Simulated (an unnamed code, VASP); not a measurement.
# CaSnO3 in two plane-wave programs, part 2 of 2

Wanted: the spread between two codes on one cell, functional and k mesh. The cell is taken from a series of runs on this material, whose earlier steps may have relaxed, scaled, displaced or heated it; both programs get it as it stands.

VASP 6.6.1 and the unnamed code.

So far: Set-up; the unnamed code: G0W0 gap, LDA.

### Step 3. VASP: G0W0 gap, LDA

Level of this step: G0W0 on LDA; plane waves and PAW (Ca_sv_GW, Sn_d_GW, O_GW) (VASP).

The same cell, functional (in two slightly different forms) and mesh now go to VASP, with its own data sets.

Lines of VASP's logs that name or quote its potential files are left out.

The run reads the wave functions of an earlier VASP run, which isn't shown here.

INCAR

```
SYSTEM = CaSnO3
PREC = Accurate
ENCUT = 440
ISMEAR = 0
SIGMA = 0.01
LREAL = .FALSE.
GGA = CA
NBANDS = 596
ALGO = EVGW0
NELMGW = 1
ENCUTGW = 150
NOMEGA = 64
PRECFOCK = Fast
NBANDSGW = 50
LWAVE = .FALSE.
LCHARG = .FALSE.
```

POSCAR

```
CaSnO3
1.0
    2.7435189152      1.5839713842      5.0955018022
   -2.7435189152      1.5839713842      5.0955018022
    0.0000000000     -3.1679427685      5.0955018022
Ca Sn O
2 2 6
Direct
    0.6382321708      0.6382321708      0.6382321708
    0.3617678292      0.3617678292      0.3617678292
    0.8458427573      0.8458427573      0.8458427573
    0.1541572427      0.1541572427      0.1541572427
    0.7909799482      0.0357120763      0.4445646786
    0.0357120763      0.4445646786      0.7909799482
    0.4445646786      0.7909799482      0.0357120763
    0.2090200518      0.9642879237      0.5554353214
    0.9642879237      0.5554353214      0.2090200518
    0.5554353214      0.2090200518      0.9642879237
```

KPOINTS

```
Automatic mesh
0
Gamma
2 2 2
0 0 0
```

The projector-augmented-wave data sets are Ca_sv_GW, Sn_d_GW and O_GW (LDA family, release 64).

Started as:

```sh
> export OMP_NUM_THREADS=3
> mpirun -np 1 vasp_std
```

Numbers of over 12 decimals in the logs are rounded to 6 here.

Output:

```text
[banner, memory and clock lines left out]
running    1 mpi-ranks, on    1 nodes
 distrk:  each k-point on    1 cores,    1 groups
 distr:  one band on    1 cores,    1 groups
 Offloading initialized ...    1 GPUs detected
 POSCAR found type information on POSCAR CaSnO
 POSCAR found :  3 types and      10 ions
|                                                                             |
|           W    W    AA    RRRRR   N    N  II  N    N   GGGG   !!!           |
|           W    W   A  A   R    R  NN   N  II  NN   N  G    G  !!!           |
|           W    W  A    A  R    R  N N  N  II  N N  N  G       !!!           |
|           W WW W  AAAAAA  RRRRR   N  N N  II  N  N N  G  GGG   !            |
|           WW  WW  A    A  R   R   N   NN  II  N   NN  G    G                |
|           W    W  A    A  R    R  N    N  II  N    N   GGGG   !!!           |
|                                                                             |
|     The default for ENCUTGWSOFT is different in this version of VASP.       |
|     please manually set ENCUTGWSOFT =150 in the INCAR file.                 |
|                                                                             |

 LDA part: xc-table for (Slater(with rela. corr.)+CA(PZ))
 , standard interpolation
 found WAVECAR, reading the header
 POSCAR, INCAR and KPOINTS ok, starting setup
 FFT: planning ... GRIDC
 FFT: planning ... GRID_SOFT
 FFT: planning ... GRID
 reading WAVECAR
 the WAVECAR file was read successfully
 initial charge from wavefunction

 The Fermi energy was updated, please check that it is located mid-gap
 values below the HOMO (VB) or above the LUMO (CB) will cause erroneous energies
 E-fermi :   4.7261

 calculate exact exchange contribution
 the WAVEDER file was read successfully
energies w=
    0.000    0.000    0.949    0.000    1.895    0.000    2.837    0.000
    3.773    0.000    4.702    0.000    5.621    0.000    6.529    0.000
    7.427    0.000    8.312    0.000    9.186    0.000   10.047    0.000
   10.896    0.000   11.735    0.000   12.563    0.000   13.381    0.000
   14.190    0.000   14.992    0.000   15.788    0.000   16.579    0.000
   17.367    0.000   18.154    0.000   18.940    0.000   19.729    0.000
   20.521    0.000   21.319    0.000   22.125    0.000   22.941    0.000
   23.769    0.000   24.613    0.000   25.475    0.000   26.358    0.000
   27.265    0.000   28.200    0.000   29.168    0.000   30.173    0.000
   31.220    0.000   32.314    0.000   33.463    0.000   34.675    0.000
   35.958    0.000   37.321    0.000   38.777    0.000   40.341    0.000
   42.028    0.000   43.857    0.000   45.854    0.000   48.047    0.000
   50.471    0.000   53.169    0.000   56.197    0.000   59.625    0.000
   63.544    0.000   68.070    0.000   73.364    0.000   79.641    0.000
   87.206    0.000   96.501    0.000  108.191    0.000  123.331    0.000
  143.690    0.000  172.484    0.000  216.248    0.000  290.583    0.000
 responsefunction array rank=     562
 LDA part: xc-table for (Slater(with rela. corr.)+CA(PZ))
 , standard interpolation

 allocating  64 responsefunctions rank=   562
 shmem allocating  64 responsefunctions rank=   562
 response function shared by NCSHMEM nodes    1
 Doing            64  frequencies on each core in blocks of            64
NQ=   1    0.0000    0.0000    0.0000,
|.........|.........|.........|.........|.........|.........|.........|.........
 performed        610000 updates of chi_q(r,r)
 total number of BLAS operations       1483.24 Gflops
NQ=   2    0.5000    0.0000    0.0000,
|.........|.........|.........|.........|.........|.........|.........|.........
 performed       1459000 updates of chi_q(r,r)
 total number of BLAS operations       3493.45 Gflops
NQ=   3    0.5000    0.5000    0.0000,
|.........|.........|.........|.........|.........|.........|.........|.........
 performed       2308000 updates of chi_q(r,r)
 total number of BLAS operations       5563.21 Gflops
NQ=   4    0.5000    0.5000    0.5000,
|.........|.........|.........|.........|.........|.........|.........|.........
 performed       2918000 updates of chi_q(r,r)
 total number of BLAS operations       7106.27 Gflops
 resolving degeneracies of screened two electron integrals

 calculate QP shifts <psi_nk| G(iteration)W_0 |psi_nk>: iteration 1
 entering main loop
```

Hardware: 1 × NVIDIA H100 80GB HBM3 (shared with other runs) with 1 MPI rank × 3 threads of AMD EPYC 7R13 (Zen 3), shared host.

OUTCAR, selected parts (step 3):

```text
ion  position               nearest neighbor table
   1  0.638  0.638  0.638-   8 2.28  10 2.28   9 2.28   6 2.44   5 2.44   7 2.44   3 3.17   2 3.29
                             2 3.29   2 3.29
   2  0.362  0.362  0.362-   5 2.28   7 2.28   6 2.28   9 2.44   8 2.44  10 2.44   4 3.17   1 3.29
                             1 3.29   1 3.29
   3  0.846  0.846  0.846-  10 2.06   8 2.06   9 2.06   6 2.12   7 2.12   5 2.12   1 3.17
   4  0.154  0.154  0.154-   7 2.06   5 2.06   6 2.06   9 2.12  10 2.12   8 2.12   2 3.17
   5  0.791  0.036  0.445-   4 2.06   3 2.12   2 2.28   1 2.44
   6  0.036  0.445  0.791-   4 2.06   3 2.12   2 2.28   1 2.44
   7  0.445  0.791  0.036-   4 2.06   3 2.12   2 2.28   1 2.44
   8  0.209  0.964  0.555-   3 2.06   4 2.12   1 2.28   2 2.44
   9  0.964  0.555  0.209-   3 2.06   4 2.12   1 2.28   2 2.44
  10  0.555  0.209  0.964-   3 2.06   4 2.12   1 2.28   2 2.44

  LATTYP: Found a trigonal (rhomboedric) cell.
 ALAT       =     6.0000000000
 COS(alpha) =     0.5818391090

 Subroutine GETGRP returns: Found  6 space group operations
 (whereof  6 operations were pure point group operations)

The static configuration has the point symmetry S_6 .

 Found      4 irreducible k-points:

   k-points           NKPTS =      4   k-points in BZ     NKDIM =      8   number of bands    NBANDS=    596

   dimension x,y,z NGX =    42 NGY =   42 NGZ =   42
   dimension x,y,z NGXF=    84 NGYF=   84 NGZF=   84

   ENCUT  =  440.0 eV  32.34 Ry    5.69 a.u.  10.26 10.26 10.26*2*pi/ulx,y,z

   NELECT =      84.0000    total number of electrons

  energy-cutoff  :      440.00
  volume of cell :      132.86
      direct lattice vectors                 reciprocal lattice vectors
     2.743518915  1.583971384  5.095501802     0.182247696  0.105220756  0.065417175
    -2.743518915  1.583971384  5.095501802    -0.182247696  0.105220756  0.065417175
     0.000000000 -3.167942769  5.095501802     0.000000000 -0.210441512  0.065417175

 k-points in reciprocal lattice and weights: Automatic mesh
   0.00000000  0.00000000  0.00000000       0.125
   0.50000000  0.00000000  0.00000000       0.375
   0.50000000  0.50000000  0.00000000       0.375
   0.50000000  0.50000000  0.50000000       0.125

 E-fermi :   4.7261

 QP shifts <psi_nk| G(iteration)W_0 |psi_nk>: iteration 1
 for sc-GW calculations column KS-energies equals QP-energies in previous step
 and V_xc(KS)=  KS-energies - (<T + V_ion + V_H > + <T+V_H+V_ion>^1  + <V_x>^1)
 k-point   1 :       0.0000    0.0000    0.0000
  band No.  KS-energies  QP-energies   sigma(KS)   V_xc(KS)     V^pw_x(r,r')   Z            occupation Imag(sigma)
    ...
     39       2.8941       2.1629     -20.1190     -19.1341     -24.4029       0.7424       2.0000       0.1565
     40       2.8941       2.1629     -20.1190     -19.1341     -24.4029       0.7424       2.0000       0.1565
     41       2.9338       2.2181     -20.2827     -19.3216     -24.5394       0.7447       2.0000       0.1529
     42       2.9338       2.2181     -20.2827     -19.3216     -24.5394       0.7447       2.0000       0.1529
     43       6.3237       7.3828     -13.0785     -14.3987      -9.7073       0.8023       0.0000      -0.0852
     44       9.4994      11.0589     -14.5812     -16.5741     -10.5453       0.7825       0.0000      -0.1158
     45       9.9873      11.9087     -10.8276     -13.2330      -6.3660       0.7988       0.0000      -0.1335
     46      10.3034      12.4110     -11.8737     -14.5285      -7.2392       0.7939       0.0000      -0.1397
    ...

 k-point   2 :       0.5000    0.0000    0.0000
  band No.  KS-energies  QP-energies   sigma(KS)   V_xc(KS)     V^pw_x(r,r')   Z            occupation Imag(sigma)
    ...
     39       2.9278       2.1740     -20.1391     -19.1257     -24.4800       0.7439       2.0000       0.1564
     40       2.9568       2.2628     -20.2329     -19.3047     -24.3367       0.7478       2.0000       0.1483
     41       2.9750       2.2041     -20.1272     -19.0897     -24.5584       0.7430       2.0000       0.1592
     42       3.1031       2.3440     -20.3697     -19.3479     -24.8394       0.7428       2.0000       0.1582
     43       8.3419       9.7687     -14.8563     -16.6733     -11.2283       0.7852       0.0000      -0.1003
     44       8.8632      10.4029     -14.2965     -16.2507     -10.3602       0.7879       0.0000      -0.1077
     45       9.8333      11.3930     -11.3652     -13.3166      -7.3215       0.7993       0.0000      -0.1215
     46       9.9825      12.0683     -11.6497     -14.2722      -7.0642       0.7954       0.0000      -0.1374
    ...

 k-point   3 :       0.5000    0.5000    0.0000
  band No.  KS-energies  QP-energies   sigma(KS)   V_xc(KS)     V^pw_x(r,r')   Z            occupation Imag(sigma)
    ...
     39       2.7359       1.9290     -19.6667     -18.5776     -24.0800       0.7408       2.0000       0.1633
     40       2.7833       2.0437     -19.9472     -18.9517     -24.2360       0.7430       2.0000       0.1576
     41       3.0170       2.2375     -20.1392     -19.0918     -24.5415       0.7442       2.0000       0.1574
     42       3.0197       2.2836     -20.2717     -19.2821     -24.6472       0.7438       2.0000       0.1570
     43       8.2068       9.7112     -14.6016     -16.5057     -10.8214       0.7901       0.0000      -0.1001
     44       8.7928      10.4181     -13.5224     -15.5704      -9.4973       0.7936       0.0000      -0.1095
     45       9.5405      11.1473     -11.9837     -14.0032      -7.9176       0.7957       0.0000      -0.1217
     46      10.0361      12.0731     -11.7059     -14.2721      -7.1671       0.7938       0.0000      -0.1376
    ...

 k-point   4 :       0.5000    0.5000    0.5000
  band No.  KS-energies  QP-energies   sigma(KS)   V_xc(KS)     V^pw_x(r,r')   Z            occupation Imag(sigma)
    ...
     39       2.9445       2.2295     -20.2283     -19.2719     -24.4082       0.7475       2.0000       0.1504
     40       2.9445       2.2295     -20.2283     -19.2719     -24.4082       0.7475       2.0000       0.1504
     41       3.1285       2.4103     -20.5240     -19.5621     -24.8024       0.7467       2.0000       0.1510
     42       3.1285       2.4103     -20.5240     -19.5621     -24.8024       0.7467       2.0000       0.1510
     43       7.6739       9.0027     -15.0397     -16.7269     -11.6390       0.7876       0.0000      -0.0914
     44       9.2737      10.8002     -13.9783     -15.9157      -9.9182       0.7879       0.0000      -0.1136
     45       9.8464      11.0411     -11.5995     -13.0814      -7.6419       0.8062       0.0000      -0.1112
     46      10.5098      12.2337     -10.9358     -13.0983      -6.6924       0.7972       0.0000      -0.1338
    ...
```

### Step 4. Differences

Known differences besides the potentials themselves: the two LDA forms differ slightly; fixed occupations in the unnamed code, narrow Gaussian smearing in VASP; the cutoff is 420 eV in the unnamed code and 440 eV in VASP; VASP's log shows a relativistic correction to its local exchange, the unnamed code's none; the unnamed code integrates over frequency by contour deformation, VASP on a grid of NOMEGA points; the unnamed code's G0W0 levels solve the quasiparticle equation, VASP's are linearised. Total energies have different zeros and are not compared.

The two programs side by side:

| quantity | unnamed code | VASP | difference |
| --- | --- | --- | --- |
| G0W0 gap on the mesh (eV) | 4.97 | 4.97 | 0.00 |
| Kohn-Sham gap under it (eV) | 3.18 | 3.20 | -0.01 |

### Step 5. Summary of results

| Property | Result |
| --- | --- |
| difference in G0W0 gap on the mesh (G0W0 gap, LDA) | -0.0025 eV |

In words: The difference in G0W0 gap on the mesh is -0.0025 eV (G0W0 gap, LDA). Such differences can come from data sets, numerical settings and the points named under the comparisons, not from the functional's error against experiment.

[Lines on the potential files, build, host, timing and source positions are cut from VASP's logs without a mark.]

[Logs are printed without paths, hosts, clocks, repeated set-up lines and the standing remarks that a program may print on its own settings, such as how far it seeks lower states.]

[Hosts, paths, dates, database ids (printed as entryN), source tags and the programs' standing remarks are cut or masked in the printed files.]

[VASP runs that did not converge can be left out without a line of their own.]
